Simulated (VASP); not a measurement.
# Au (Fm-3m) in VASP: single point with PBE

Aim: the single point of Au with PBE.

Program: VASP 6.6.1. These are calculated values, not measurements. Logs are shortened: lines on timing, memory, paths and dates and some standing lists are left out, and cuts for length are marked.

## 1. The structure

Symmetry: Fm-3m, No. 225, cubic system. Conventional cell: a = 4.110 Å, b = 4.110 Å, c = 4.110 Å, α = 90.00°, β = 90.00°, γ = 90.00°. Au (site symmetry m-3m) is surrounded by 12 Au at 2.91 Å.

## 2. Single point, PBE

Input file INCAR:

```
SYSTEM = Au
PREC = Accurate ; ENCUT = 520
EDIFF = 1E-7 ; ISMEAR = -1
SIGMA = 0.05 ; LREAL = .FALSE.
LASPH = .TRUE. ; NELM = 60
ALGO = Normal ; ISIF = 2
LWAVE = .FALSE. ; LCHARG = .FALSE.
GGA = PE ; NBANDS = 12
```

Input file KPOINTS:

```
regular mesh
0
G
  12 12 12
  0 0 0
```

Input file POSCAR:

```
Au
1.0
    0.0000000000      2.0551498253      2.0551498253
    2.0551498253      0.0000000000      2.0551498253
    2.0551498253      2.0551498253      0.0000000000
Au
1
Direct
    0.0000000000      0.0000000000      0.0000000000
```

Potentials or basis: VASP PAW PBE potentials, release 64 (Au).

Launch:

```sh
cat potpaw_PBE.64/Au/POTCAR > POTCAR
mpirun -np 1 vasp_std > vasp.out
```

OUTCAR:

```text
SYSTEM = Au
   PREC = Accurate
   ENCUT = 520
   EDIFF = 1E-7
   ISMEAR = -1
   LREAL = .FALSE.
   LASPH = .TRUE.
   NELM = 60
   ISIF = 2
   GGA = PE

 ion  position               nearest neighbor table
   1  0.000  0.000  0.000-

  LATTYP: Found a face centered cubic cell.
 ALAT       =     4.1102996506

  Lattice vectors:

 A1 = (   0.0000000000,   2.0551498253,   2.0551498253)
 A2 = (   2.0551498253,   0.0000000000,   2.0551498253)
 A3 = (   2.0551498253,   2.0551498253,   0.0000000000)

Analysis of symmetry for initial positions (statically):
=====================================================================
 Subroutine PRICEL returns:
 Original cell was already a primitive cell.

 Routine SETGRP: Setting up the symmetry group for a
 face centered cubic supercell.

 Subroutine GETGRP returns: Found 48 space group operations
 (whereof 48 operations were pure point group operations)
 out of a pool of 48 trial point group operations.

The static configuration has the point symmetry O_h .

Analysis of symmetry for dynamics (positions and initial velocities):
=====================================================================
 Subroutine PRICEL returns:
 Original cell was already a primitive cell.

 Routine SETGRP: Setting up the symmetry group for a
 face centered cubic supercell.

 Subroutine GETGRP returns: Found 48 space group operations
 (whereof 48 operations were pure point group operations)
 out of a pool of 48 trial point group operations.

The dynamic configuration has the point symmetry O_h .

 Subroutine INISYM returns: Found 48 space group operations
 (whereof 48 operations are pure point group operations),
 and found     1 'primitive' translations

----------------------------------------------------------------------------------------

                                     Primitive cell

  volume of cell :      17.3604

  direct lattice vectors                    reciprocal lattice vectors
     0.000000000  2.055149825  2.055149825    -0.243291265  0.243291265  0.243291265
     2.055149825  0.000000000  2.055149825     0.243291265 -0.243291265  0.243291265
     2.055149825  2.055149825  0.000000000     0.243291265  0.243291265 -0.243291265

  length of vectors
     2.906420756  2.906420756  2.906420756     0.421392831  0.421392831  0.421392831

  position of ions in fractional coordinates (direct lattice)
     0.000000000  0.000000000  0.000000000

  ion indices of the primitive-cell ions
   primitive index   ion index
[... 76 lines left out ...]
   NSW    =      0    number of steps for IOM
   IBRION =     -1    ionic relax: 0-MD 1-quasi-New 2-CG
   NFREE  =      0    steps in history (QN), initial steepest desc. (CG)
   ISIF   =      2    stress and relaxation
   ISYM   =      2    0-nonsym 1-usesym 2-fastsym
   POTIM  = 0.5000    time-step for ionic-motion
   TEBEG  =    0.0;   TEEND  =   0.0 temperature during run
   PSTRESS=    0.0 pullay stress
   NELECT =      11.0000    total number of electrons
   NUPDOWN=      -1.0000    fix difference up-down
   EMIN   =  10.00;   EMAX   =-10.00  energy-range for DOS
   EFERMI =   0.00;   METHOD = LEGACY
   ISMEAR =    -1;   SIGMA  =   0.05  broadening in eV -4-tet -1-fermi 0-gaus
   EFERMI_NEDOS =   21; number of points for ismear=-14 and -15
   IALGO  =     38    algorithm
   IMIX   =      4    mixing-type and parameters
     AMIX     =   0.40;   BMIX     =  1.00
     AMIX_MAG =   1.60;   BMIX_MAG =  1.00
  volume/ion in A,a.u.               =      17.36       117.15
  Fermi-wavevector in a.u.,A,eV,Ry     =   1.406109  2.657160 26.900647  1.977142
  Thomas-Fermi vector in A             =   2.528502
   LORBIT       =      0    0 simple, 1 ext, 2 COOP (PROOUT), +10 PAW based schemes
   GGA     = PE    functional components
   LHFCALC =     F    Hartree Fock is set to
   AEXX    =    0.0000 exact exchange contribution
   IVDW    =     0    specifies the selected vdW correction
   LEPSILON=     F    determine dielectric tensor
   LRPA    =     F    only Hartree local field effects (RPA)
 non-spin polarized calculation
  energy-cutoff  :      520.00
  volume of cell :       17.36
 maximum number of plane-waves:       487
 NGX is ok and might be reduce to    24
   NGX = 11   NGY = 11   NGZ = 11

 number of electron      11.0000001 magnetization

 Free energy of the ion-electron system (eV)
  ---------------------------------------------------
  ext. energy  EPLUGINS =         0.00000000
  ---------------------------------------------------
  free energy    TOTEN  =        -3.20388058 eV

  energy without entropy =       -3.20047177  energy(sigma->0) =       -3.20217618

 E-fermi :   9.1032     XC(G=0): -12.6068

 val. band max:        9.0688894469   @ k =   0.5000   0.0833   0.0000
 cond. band min:       9.2340046069   @ k =   0.5000   0.2500   0.0833
 fundamental gap:      0.1651151600
 Fermi energy:         9.1032413712

 k-point     1 :       0.0000    0.0000    0.0000
  band No.  band energies     occupation
      1      -0.4934      2.00000
      2       4.5724      2.00000
      3       4.5724      2.00000
      4       4.5724      2.00000
      5       6.0388      2.00000
      6       6.0388      2.00000
      7      23.7135      0.00000
      8      27.6081      0.00000
      9      27.6081      0.00000
     10      27.6081      0.00000
     11      32.4517      0.00000
     12      36.8894      0.00000
[... 331 lines left out ...]
 k-point    24 :      -0.4167    0.1667    0.0000
  band No.  band energies     occupation
      1       2.6585      2.00000
      2       4.1875      2.00000
      3       5.0323      2.00000
      4       5.4825      2.00000
      5       6.9889      2.00000
      6      10.4032      0.00000
      7      12.6285      0.00000
      8      21.8870      0.00000
      9      24.7128      0.00000
     10      25.2588      0.00000
     11      33.6010      0.00000
     12      34.2436      0.00000

 [... further k-points ...]
[... 5 lines left out ...]
  --------------------------------------------------------------------------------------
  -------------------------------------------------------------------------------------
  Total        0.5535203      0.5535203      0.5535203     -0.0000000      0.0000000      0.0000000
  in kB       51.0838524     51.0838524     51.0838524     -0.0000000      0.0000000      0.0000000
  external PRESSURE =      51.0838524 kB  Pullay stress =       0.0000000 kB

 VOLUME and BASIS-vectors are now :
 -----------------------------------------------------------------------------
  energy-cutoff  :      520.00
  volume of cell :       17.36
      direct lattice vectors                 reciprocal lattice vectors
     0.000000000  2.055149825  2.055149825    -0.243291265  0.243291265  0.243291265
     2.055149825  0.000000000  2.055149825     0.243291265 -0.243291265  0.243291265
     2.055149825  2.055149825  0.000000000     0.243291265  0.243291265 -0.243291265

 POSITION                                       TOTAL-FORCE (eV/Angst)
 -----------------------------------------------------------------------------------
      0.00000      0.00000      0.00000         0.000000     -0.000000     -0.000000
 -----------------------------------------------------------------------------------
    total drift:                                0.000000      0.000000     -0.000000

  FREE ENERGIE OF THE ION-ELECTRON SYSTEM (eV)
  ---------------------------------------------------
  free  energy   TOTEN  =        -3.2038805827 eV

  energy  without entropy=       -3.2004717695  energy(sigma->0) =       -3.20217618
```

It took 12 s on 1 thread of AMD EPYC 7R13 (Zen 3), shared host; peak memory 0.12 GiB.

Results:

```
Free energy            : -3.2039 eV
Pressure               : 5.1 GPa
Band gap on the k mesh : none (metal or under the smearing width)
```

The run has no spin-orbit coupling, so splittings on Au are missing.
